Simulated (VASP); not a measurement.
# K2NaScF6 (Fm-3m) in VASP: single point with r2SCAN

Aim: the single point of K2NaScF6 with r2SCAN.

Program: VASP 6.6.1. These are calculated values, not measurements. Logs are shortened: lines on timing, memory, paths and dates and some standing lists are left out, and cuts for length are marked.

**1. The cell of the first run**

The structure is cubic, space group Fm-3m (No. 225). The conventional cell has a = 8.472 Å, b = 8.472 Å, c = 8.472 Å, α = 90.00°, β = 90.00°, γ = 90.00°. Sc (site symmetry m-3m) has 6 F at 1.98 Å within 2.6 Å. K (site symmetry -43m) has 12 F at 3.00 Å and 4 Sc at 3.67 Å and 4 Na at 3.67 Å within 3.9 Å. Within 3.0 Å of Na (site symmetry m-3m) lie 6 F at 2.25 Å. F (site symmetry 4mm) has 1 Sc at 1.98 Å and 1 Na at 2.25 Å within 2.6 Å.

**2. Single point, r2SCAN**

POSCAR

```
K2NaScF6
1.0
    0.0000000000      4.2358500000      4.2358500000
    4.2358500000      0.0000000000      4.2358500000
    4.2358500000      4.2358500000      0.0000000000
Sc K Na F
1 2 1 6
Direct
    0.0000000000      0.0000000000      0.0000000000
    0.7500000000      0.7500000000      0.7500000000
    0.2500000000      0.2500000000      0.2500000000
    0.5000000000      0.5000000000      0.5000000000
    0.7658000000      0.7658000000      0.2342000000
    0.2342000000      0.2342000000      0.7658000000
    0.7658000000      0.2342000000      0.7658000000
    0.2342000000      0.7658000000      0.7658000000
    0.2342000000      0.7658000000      0.2342000000
    0.7658000000      0.2342000000      0.2342000000
```

INCAR.step1

```
SYSTEM = K2NaScF6
  ALGO = Normal
  EDIFF = 1E-4
  ENCUT = 520
  GGA = PE
  ISMEAR = -1
  LASPH = .True.
  LCHARG = .False.
  LREAL = .False.
  LWAVE = .True.
  NBANDS = 50
  NELM = 60
  PREC = Accurate
  SIGMA = 0.02
```

INCAR.step2

```
SYSTEM = K2NaScF6
  ALGO = Normal
  EDIFF = 1E-7
  ENCUT = 520
  ISIF = 2
  ISMEAR = -1
  ISTART = 1
  LASPH = .True.
  LCHARG = .True.
  LELF = .True.
  LMIXTAU = .True.
  LREAL = .False.
  LVHAR = .True.
  LWAVE = .False.
  METAGGA = R2SCAN
  NBANDS = 50
  NELM = 60
  PREC = Accurate
  SIGMA = 0.02
```

KPOINTS

```
k-points
0
Gamma
  6 6 6
  0 0 0
```

Potentials or basis: VASP PAW PBE potentials, release 64 (Sc_sv, K_sv, Na_pv, F).

On the command line:

```sh
$ cat potpaw_PBE.64/Sc_sv/POTCAR potpaw_PBE.64/K_sv/POTCAR potpaw_PBE.64/Na_pv/POTCAR potpaw_PBE.64/F/POTCAR > POTCAR
$ cp INCAR.step1 INCAR
$ mpirun -np 1 vasp_std > vasp.out
$ cp INCAR.step2 INCAR
$ mpirun -np 1 vasp_std > vasp.out
```

OUTCAR:

```text
SYSTEM = K2NaScF6
   EDIFF = 1E-7
   ENCUT = 520
   ISIF = 2
   ISMEAR = -1
   ISTART = 1
   LASPH = .True.
   LREAL = .False.
   METAGGA = R2SCAN
   NELM = 60
   PREC = Accurate

 ion  position               nearest neighbor table
   1  0.000  0.000  0.000-   5 1.98   6 1.98   7 1.98   8 1.98   9 1.98  10 1.98
   2  0.750  0.750  0.750-
   3  0.250  0.250  0.250-
   4  0.500  0.500  0.500-   5 2.25   6 2.25   7 2.25   8 2.25   9 2.25  10 2.25
   5  0.766  0.766  0.234-   1 1.98   4 2.25
   6  0.234  0.234  0.766-   1 1.98   4 2.25
   7  0.766  0.234  0.766-   1 1.98   4 2.25
   8  0.234  0.766  0.766-   1 1.98   4 2.25
   9  0.234  0.766  0.234-   1 1.98   4 2.25
  10  0.766  0.234  0.234-   1 1.98   4 2.25

  LATTYP: Found a face centered cubic cell.
 ALAT       =     8.4717000000

  Lattice vectors:

 A1 = (   0.0000000000,   4.2358500000,   4.2358500000)
 A2 = (   4.2358500000,   0.0000000000,   4.2358500000)
 A3 = (   4.2358500000,   4.2358500000,   0.0000000000)

Analysis of symmetry for initial positions (statically):
=====================================================================
 Subroutine PRICEL returns:
 Original cell was already a primitive cell.

 Routine SETGRP: Setting up the symmetry group for a
 face centered cubic supercell.

 Subroutine GETGRP returns: Found 48 space group operations
 (whereof 48 operations were pure point group operations)
 out of a pool of 48 trial point group operations.

The static configuration has the point symmetry O_h .

Analysis of symmetry for dynamics (positions and initial velocities):
=====================================================================
 Subroutine PRICEL returns:
 Original cell was already a primitive cell.

 Routine SETGRP: Setting up the symmetry group for a
 face centered cubic supercell.

 Subroutine GETGRP returns: Found 48 space group operations
 (whereof 48 operations were pure point group operations)
 out of a pool of 48 trial point group operations.

The dynamic configuration has the point symmetry O_h .

 Subroutine INISYM returns: Found 48 space group operations
 (whereof 48 operations are pure point group operations),
 and found     1 'primitive' translations

[... 105 lines left out ...]
   IBRION =     -1    ionic relax: 0-MD 1-quasi-New 2-CG
   NFREE  =      0    steps in history (QN), initial steepest desc. (CG)
   ISIF   =      2    stress and relaxation
   ISYM   =      2    0-nonsym 1-usesym 2-fastsym
   POTIM  = 0.5000    time-step for ionic-motion
   TEBEG  =    0.0;   TEEND  =   0.0 temperature during run
   PSTRESS=    0.0 pullay stress
   NELECT =      78.0000    total number of electrons
   NUPDOWN=      -1.0000    fix difference up-down
   EMIN   =  10.00;   EMAX   =-10.00  energy-range for DOS
   EFERMI =   0.00;   METHOD = LEGACY
   ISMEAR =    -1;   SIGMA  =   0.02  broadening in eV -4-tet -1-fermi 0-gaus
   EFERMI_NEDOS =   21; number of points for ismear=-14 and -15
   IALGO  =     38    algorithm
   IMIX   =      4    mixing-type and parameters
     AMIX     =   0.40;   BMIX     =  1.00
     AMIX_MAG =   1.60;   BMIX_MAG =  1.00
  volume/ion in A,a.u.               =      15.20       102.58
  Fermi-wavevector in a.u.,A,eV,Ry     =   1.310657  2.476783 23.372392  1.717822
  Thomas-Fermi vector in A             =   2.441172
   LORBIT       =      0    0 simple, 1 ext, 2 COOP (PROOUT), +10 PAW based schemes
   METAGGA = R2SCAN    functional components
   LHFCALC =     F    Hartree Fock is set to
   AEXX    =    0.0000 exact exchange contribution
   IVDW    =     0    specifies the selected vdW correction
   LEPSILON=     F    determine dielectric tensor
   LRPA    =     F    only Hartree local field effects (RPA)
 non-spin polarized calculation
  energy-cutoff  :      520.00
  volume of cell :      152.00
 maximum number of plane-waves:      4111
 NGX is ok and might be reduce to    48
   NGX = 23   NGY = 23   NGZ = 23

 number of electron      78.0000002 magnetization

 Free energy of the ion-electron system (eV)
  ---------------------------------------------------
  ext. energy  EPLUGINS =         0.00000000
  ---------------------------------------------------
  free energy    TOTEN  =       -81.22964410 eV

  energy without entropy =      -81.22964410  energy(sigma->0) =      -81.22964410

 E-fermi :  -2.4936     XC(G=0):  -9.4910

 val. band max:       -3.0410150140   @ k =   0.0000   0.0000   0.0000
 cond. band min:       4.8014268541   @ k =   0.0000   0.0000   0.0000
 fundamental gap:      7.8424418681
 Fermi energy:        -2.4935564202

 k-point     1 :       0.0000    0.0000    0.0000
  band No.  band energies     occupation
      1     -49.9899      2.00000
      2     -30.0975      2.00000
      3     -30.0756      2.00000
      4     -28.1273      2.00000
      5     -28.1273      2.00000
      6     -28.1273      2.00000
[... 837 lines left out ...]
     49       8.8386      0.00000
     50       9.0950      0.00000

------------------------ aborting loop because EDIFF is reached ----------------------------------------

  FORCE on cell =-STRESS in cart. coord.  units (eV):
  Direction    XX          YY          ZZ          XY          YZ          ZX
  --------------------------------------------------------------------------------------
  -------------------------------------------------------------------------------------
  Total        1.0217297      1.0217297      1.0217297      0.0000000      0.0000000     -0.0000000
  in kB       10.7694839     10.7694839     10.7694839      0.0000000      0.0000000     -0.0000000
  external PRESSURE =      10.7694839 kB  Pullay stress =       0.0000000 kB

 VOLUME and BASIS-vectors are now :
 -----------------------------------------------------------------------------
  energy-cutoff  :      520.00
  volume of cell :      152.00
      direct lattice vectors                 reciprocal lattice vectors
     0.000000000  4.235850000  4.235850000    -0.118040063  0.118040063  0.118040063
     4.235850000  0.000000000  4.235850000     0.118040063 -0.118040063  0.118040063
     4.235850000  4.235850000  0.000000000     0.118040063  0.118040063 -0.118040063

 POSITION                                       TOTAL-FORCE (eV/Angst)
 -----------------------------------------------------------------------------------
      0.00000      0.00000      0.00000        -0.000000     -0.000000      0.000000
      6.35378      6.35378      6.35378        -0.000000     -0.000000      0.000000
      2.11793      2.11793      2.11793         0.000000     -0.000000      0.000000
      4.23585      4.23585      4.23585        -0.000000     -0.000000      0.000000
      4.23585      4.23585      6.48763         0.000000     -0.000000     -0.675288
      4.23585      4.23585      1.98407         0.000000     -0.000000      0.675288
      4.23585      6.48763      4.23585         0.000000     -0.675288      0.000000
      6.48763      4.23585      4.23585        -0.675288     -0.000000      0.000000
      4.23585      1.98407      4.23585         0.000000      0.675288      0.000000
      1.98407      4.23585      4.23585         0.675288     -0.000000      0.000000
 -----------------------------------------------------------------------------------
    total drift:                                0.000000      0.000000     -0.000000

  FREE ENERGIE OF THE ION-ELECTRON SYSTEM (eV)
  ---------------------------------------------------
  free  energy   TOTEN  =       -81.2296440953 eV

  energy  without entropy=      -81.2296440953  energy(sigma->0) =      -81.22964410
```

OUTCAR.step1:

```text
SYSTEM = K2NaScF6
   EDIFF = 1E-4
   ENCUT = 520
   GGA = PE
   ISMEAR = -1
   LASPH = .True.
   LREAL = .False.
   NELM = 60
[... 1087 lines left out ...]
      6.48763      4.23585      4.23585        -0.690659      0.000000     -0.000000
      4.23585      1.98407      4.23585         0.000000      0.690659     -0.000000
      1.98407      4.23585      4.23585         0.690659      0.000000     -0.000000
 -----------------------------------------------------------------------------------
    total drift:                                0.000000      0.000000     -0.000000

  FREE ENERGIE OF THE ION-ELECTRON SYSTEM (eV)
  ---------------------------------------------------
  free  energy   TOTEN  =       -53.5119292850 eV

  energy  without entropy=      -53.5119292850  energy(sigma->0) =      -53.51192928
```

OSZICAR.step1:

```text
N       E                     dE             d eps       ncg     rms          rms(c)
DAV:   1     0.112705107161E+04    0.11271E+04   -0.37544E+04  1600   0.165E+03
DAV:   2     0.803074716906E+02   -0.10467E+04   -0.10123E+04  1856   0.519E+02
DAV:   3    -0.513111532052E+02   -0.13162E+03   -0.12873E+03  1864   0.197E+02
DAV:   4    -0.606170318148E+02   -0.93059E+01   -0.92763E+01  2712   0.556E+01
DAV:   5    -0.608502572789E+02   -0.23323E+00   -0.23294E+00  2592   0.639E+00    0.202E+01
DAV:   6    -0.534997741578E+02    0.73505E+01   -0.27900E+01  2448   0.378E+01    0.891E+00
DAV:   7    -0.535658376893E+02   -0.66064E-01   -0.24973E+00  2232   0.715E+00    0.561E+00
DAV:   8    -0.535357853281E+02    0.30052E-01   -0.59621E-01  2398   0.496E+00    0.139E+00
DAV:   9    -0.535117029298E+02    0.24082E-01   -0.92565E-02  2478   0.184E+00    0.438E-01
DAV:  10    -0.535116574778E+02    0.45452E-04   -0.22468E-02  2630   0.106E+00    0.136E-01
DAV:  11    -0.535119334658E+02   -0.27599E-03   -0.21277E-03  2428   0.355E-01    0.898E-02
DAV:  12    -0.535119292850E+02    0.41808E-05   -0.80561E-04  1980   0.236E-01
   1 F= -.53511929E+02 E0= -.53511929E+02  d E =-.468906E-13
```

It took 9.3 min on 1 thread of Intel Xeon Platinum 8488C (Sapphire Rapids), shared host; peak memory 0.43 GiB.

Results:

| Property | Result |
| --- | --- |
| Free energy | -81.2296 eV |
| Pressure | 1.1 GPa |
| Largest force | 0.675 eV/Å |
| Band gap on the k mesh | 7.84 eV |

Forces on the atoms (eV/Å):
```
Sc   0.000  0.000  0.000
K    0.000  0.000  0.000
K    0.000  0.000  0.000
Na   0.000  0.000  0.000
F    0.000  0.000 -0.675
F    0.000  0.000  0.675
F    0.000 -0.675  0.000
F   -0.675  0.000  0.000
F    0.000  0.675  0.000
F    0.675  0.000  0.000
```

Caveat: the PAW data sets were made with another functional, which shifts forces and pressure a little. A k mesh can miss the band edges.
